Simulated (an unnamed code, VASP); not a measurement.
# LiPS3 in two plane-wave programs, part 2 of 2

One calculation is typed for both programs; each brings its own data sets. How far apart do they land? The cell is taken from a series of runs on this material, whose earlier steps may have relaxed, scaled, displaced or heated it; both programs get it as it stands.

VASP 6.6.1 and the unnamed code.

So far: The structure; the unnamed code: single point, HSE06.

## (3) VASP: single point, HSE06

Level of this step: HSE06; plane waves and PAW (Li_sv, P, S) (VASP).

The same cell, functional and mesh now go to VASP, with its own data sets.

Lines of VASP's logs that name or quote its potential files are left out.

The run reads the wave functions of an earlier VASP run, which isn't shown here.

File INCAR:

```
SYSTEM = LiPS3
PREC = Accurate
ENCUT = 650
EDIFF = 1E-06
NELM = 100
ISMEAR = 0
SIGMA = 0.01
LREAL = .FALSE.
ALGO = Normal
LHFCALC = .TRUE.
AEXX = 0.25
GGA = PE
HFSCREEN = 0.208
LASPH = .TRUE.
NBANDS = 36
PRECFOCK = Fast
LORBIT = 11
LWAVE = .FALSE.
LCHARG = .FALSE.
KPAR = 2
NCORE = 4
ISIF = 2
```

File POSCAR:

```
LiPS3
1.0
    5.3910660000     -3.3983950000      0.0000000000
    5.3910660000      3.3983950000      0.0000000000
   -3.6819158750      0.0000000000      5.1482160926
Li P S
2 2 6
Direct
    0.7616267722      0.2383732278      0.0000000000
    0.2383732278      0.7616267722      0.0000000000
    0.1572547007      0.1572547007      0.5842912633
    0.8427452993      0.8427452993      0.4157087367
    0.2308999754      0.7691000246      0.5000000000
    0.7691000246      0.2308999754      0.5000000000
    0.2053790632      0.2053790632      0.3207477991
    0.7946209368      0.7946209368      0.6792522009
    0.3272293085      0.3272293085      0.9588917328
    0.6727706915      0.6727706915      0.0411082672
```

File KPOINTS:

```
Automatic mesh
0
Gamma
2 2 4
0 0 0
```

The projector-augmented-wave data sets are Li_sv, P and S (PBE family, release 64).

Run with:

```
$ mpirun -np 8 vasp_std
```

Numbers of over 12 decimals in the logs are rounded to 6 here.

Log:

```text
[banner, memory and clock lines left out]
running    8 mpi-ranks, on    1 nodes
 distrk:  each k-point on    4 cores,    2 groups
 distr:  one band on    4 cores,    1 groups

 POSCAR found type information on POSCAR LiP S
 POSCAR found :  3 types and      10 ions
 LDA part: xc-table for (Slater+PW92), standard interpolation
 found WAVECAR, reading the header
 POSCAR, INCAR and KPOINTS ok, starting setup
 FFT: planning ... GRIDC
 FFT: planning ... GRID_SOFT
 FFT: planning ... GRID
 reading WAVECAR
 the WAVECAR file was read successfully
 initial charge from wavefunction
 entering main loop
       N       E                     dE             d eps       ncg     rms          rms(c)
DAV:   1    -0.542755060235E+02   -0.54276E+02   -0.10352E+00   712   0.526E+00    0.316E+00
DAV:   2    -0.542864405636E+02   -0.10935E-01   -0.11754E-01   880   0.157E+00    0.239E+00
DAV:   3    -0.542835151961E+02    0.29254E-02   -0.14952E-02   776   0.555E-01    0.144E+00
DAV:   4    -0.542831379768E+02    0.37722E-03   -0.32976E-03   856   0.245E-01    0.777E-01
DAV:   5    -0.542828066147E+02    0.33136E-03   -0.39651E-04   876   0.938E-02    0.439E-01
DAV:   6    -0.542827306007E+02    0.76014E-04   -0.21357E-04   824   0.622E-02    0.242E-01
DAV:   7    -0.542827115442E+02    0.19056E-04   -0.29488E-05   956   0.239E-02    0.142E-01
DAV:   8    -0.542827039615E+02    0.75827E-05   -0.65602E-06   836   0.136E-02    0.808E-02
DAV:   9    -0.542827021406E+02    0.18209E-05   -0.26366E-06   616   0.833E-03    0.444E-02
DAV:  10    -0.542827017348E+02    0.40581E-06   -0.89428E-07   392   0.518E-03
   1 F= -.54282702E+02 E0= -.54282702E+02  d E =-.600432E-91
```

Hardware: 8 MPI ranks of Intel Xeon Platinum 8259CL at 2.50GHz (Skylake/Cascade Lake), shared host.

From OUTCAR (step 3):

```text
ion  position               nearest neighbor table
   1  0.762  0.238  0.000-   9 2.48  10 2.48   7 2.53   8 2.53
   2  0.238  0.762  0.000-   9 2.48  10 2.48   7 2.53   8 2.53
   3  0.157  0.157  0.584-   9 1.98   7 2.01   5 2.14   6 2.14   4 2.90
   4  0.843  0.843  0.416-  10 1.98   8 2.01   5 2.14   6 2.14   3 2.90
   5  0.231  0.769  0.500-   3 2.14   4 2.14
   6  0.769  0.231  0.500-   3 2.14   4 2.14
   7  0.205  0.205  0.321-   3 2.01   2 2.53   1 2.53
   8  0.795  0.795  0.679-   4 2.01   2 2.53   1 2.53
   9  0.327  0.327  0.959-   3 1.98   2 2.48   1 2.48
  10  0.673  0.673  0.041-   4 1.98   2 2.48   1 2.48

  LATTYP: Found a base centered monoclinic cell.
 ALAT       =    10.7821320000
 B/A-ratio  =     0.6303753284
 C/A-ratio  =     0.5870218432
 COS(beta)  =    -0.5817212858

 Subroutine GETGRP returns: Found  4 space group operations
 (whereof  4 operations were pure point group operations)

The static configuration has the point symmetry C_2h.

 Found      9 irreducible k-points:

   k-points           NKPTS =      9   k-points in BZ     NKDIM =     16   number of bands    NBANDS=     36

   dimension x,y,z NGX =    54 NGY =   54 NGZ =   54
   dimension x,y,z NGXF=   108 NGYF=  108 NGZF=  108

   ENCUT  =  650.0 eV  47.77 Ry    6.91 a.u.  13.25 13.25 13.16*2*pi/ulx,y,z

   NELECT =      52.0000    total number of electrons

 k-points in reciprocal lattice and weights: Automatic mesh
   0.00000000  0.00000000  0.00000000       0.062
   0.50000000  0.00000000 -0.00000000       0.125
   0.50000000  0.50000000 -0.00000000       0.062
   0.00000000  0.00000000  0.25000000       0.125
   0.50000000  0.00000000  0.25000000       0.250
   0.50000000  0.50000000  0.25000000       0.125
   0.00000000  0.00000000  0.50000000       0.062
   0.50000000  0.00000000  0.50000000       0.125
   0.50000000  0.50000000  0.50000000       0.062

  exchange ACFDT corr.  =         0.00000000  see jH, gK, PRB 81, 115126

 average (electrostatic) potential at core
       1 -54.6914       2 -54.6914       3 -83.2297       4 -83.2297       5 -84.5515
       6 -84.5515       7 -83.3683       8 -83.3683       9 -83.2290      10 -83.2290

 E-fermi :   3.2432

 k-point     1 :       0.0000    0.0000    0.0000
  band No.  band energies     occupation
    ...
     22       1.6332      2.00000
     23       2.0648      2.00000
     24       2.6934      2.00000
     25       2.7398      2.00000
     26       3.1010      2.00000
     27       6.3029      0.00000
     28       6.6699      0.00000
     29       7.3024      0.00000
     30       7.8751      0.00000
     31       8.1190      0.00000
    ...

 k-point     2 :       0.5000    0.0000   -0.0000
  band No.  band energies     occupation
    ...
     22       1.6755      2.00000
     23       1.9506      2.00000
     24       2.1562      2.00000
     25       2.4589      2.00000
     26       2.4791      2.00000
     27       6.0213      0.00000
     28       7.0111      0.00000
     29       7.3608      0.00000
     30       7.8547      0.00000
     31       8.6351      0.00000
    ...

 k-point     3 :       0.5000    0.5000   -0.0000
  band No.  band energies     occupation
    ...
     22       1.4459      2.00000
     23       1.5990      2.00000
     24       1.7860      2.00000
     25       2.4369      2.00000
     26       2.7821      2.00000
     27       6.7143      0.00000
     28       7.3668      0.00000
     29       7.4231      0.00000
     30       8.2723      0.00000
     31       8.6602      0.00000
    ...

  Total        1.6125750      1.2654658      1.4846442      0.0000000      0.0000000      0.4644802
  in kB       13.6960468     10.7479521     12.6094950      0.0000000      0.0000000      3.9449593
  external PRESSURE =      12.3511647 kB  Pullay stress =       0.0000000 kB

  energy-cutoff  :      650.00
  volume of cell :      188.64
      direct lattice vectors                 reciprocal lattice vectors
     5.391066000 -3.398395000  0.000000000     0.092746036 -0.147128277  0.066330374
     5.391066000  3.398395000  0.000000000     0.092746036  0.147128277  0.066330374
    -3.681915875  0.000000000  5.148216093     0.000000000  0.000000000  0.194242041

 POSITION                                       TOTAL-FORCE (eV/Angst)
 -----------------------------------------------------------------------------------
      5.39107     -1.77822      0.00000         0.000000      0.006550     -0.000000
      5.39107      1.77822      0.00000        -0.000000     -0.006550      0.000000
     -0.45577      0.00000      3.00806        -0.088185      0.000000      0.041861
      7.55599      0.00000      2.14016         0.088185      0.000000     -0.041861
      3.55011      1.82902      2.57411        -0.000000      0.871235      0.000000
      3.55011     -1.82902      2.57411        -0.000000     -0.871235      0.000000
      1.03346      0.00000      1.65128        -0.483398      0.000000      0.253589
      6.06676      0.00000      3.49694         0.483398      0.000000     -0.253589
     -0.00233      0.00000      4.93658        -0.115425      0.000000     -0.600787
      7.10255      0.00000      0.21163         0.115425      0.000000      0.600787
 -----------------------------------------------------------------------------------
    total drift:                               -0.000001     -0.000001      0.000000

  FREE ENERGIE OF THE ION-ELECTRON SYSTEM (eV)
  ---------------------------------------------------
  free  energy   TOTEN  =       -54.2827017348 eV

  energy  without entropy=      -54.2827017348  energy(sigma->0) =      -54.28270173

 total charge
# of ion       s       p       d       tot
------------------------------------------
    1        2.013   0.048   0.000   2.061
    2        2.013   0.048   0.000   2.061
    3        0.977   1.382   0.000   2.359
    4        0.977   1.382   0.000   2.359
    5        1.370   2.343   0.000   3.713
    6        1.370   2.343   0.000   3.713
    7        1.351   2.410   0.000   3.760
    8        1.351   2.410   0.000   3.760
    9        1.348   2.436   0.000   3.784
   10        1.348   2.436   0.000   3.784
--------------------------------------------------
tot         14.117  17.238   0.000  31.356

[... 3 further parts left out ...]
```

The run ends at a pressure of 1.24 GPa, with forces up to 0.87 eV/Å.

## (4) Side by side

Known differences besides the potentials themselves: exact exchange at q = 0 is treated differently, which shows on coarse meshes; VASP keeps PBE cores, the unnamed code makes them for the functional; fixed occupations in the unnamed code, narrow Gaussian smearing in VASP; the cutoff is 420 eV in the unnamed code and 650 eV in VASP; VASP takes a coarser grid for exact exchange (PRECFOCK = Fast). Total energies have different zeros and are not compared.

Compared:

| quantity | unnamed code | VASP | difference |
| --- | --- | --- | --- |
| gap on the k mesh (eV) | 2.746 | 2.745 | +0.001 |

A gap on the mesh is an upper bound, since the band edges may lie between its points.

## (5) Summary of results

| Item | Value |
| --- | --- |
| difference in gap on the k mesh (single point, HSE06) | 9.3e-4 eV |

**Reading.** The difference in gap on the k mesh is 9.3e-4 eV (single point, HSE06), within the 0.08 eV picked in this series as the mark of a large difference. Such differences can come from data sets, numerical settings and the points named under the comparisons, not from the functional's error against experiment.

[Lines on the potential files, build, host, timing and source positions are cut from VASP's logs without a mark.]

[Logs are printed without paths, hosts, clocks, repeated set-up lines and the standing remarks that a program may print on its own settings, such as how far it seeks lower states.]

[Hosts, paths, dates, database ids (printed as entryN), source tags and the programs' standing remarks are cut or masked in the printed files.]

[VASP runs that did not converge can be left out without a line of their own.]
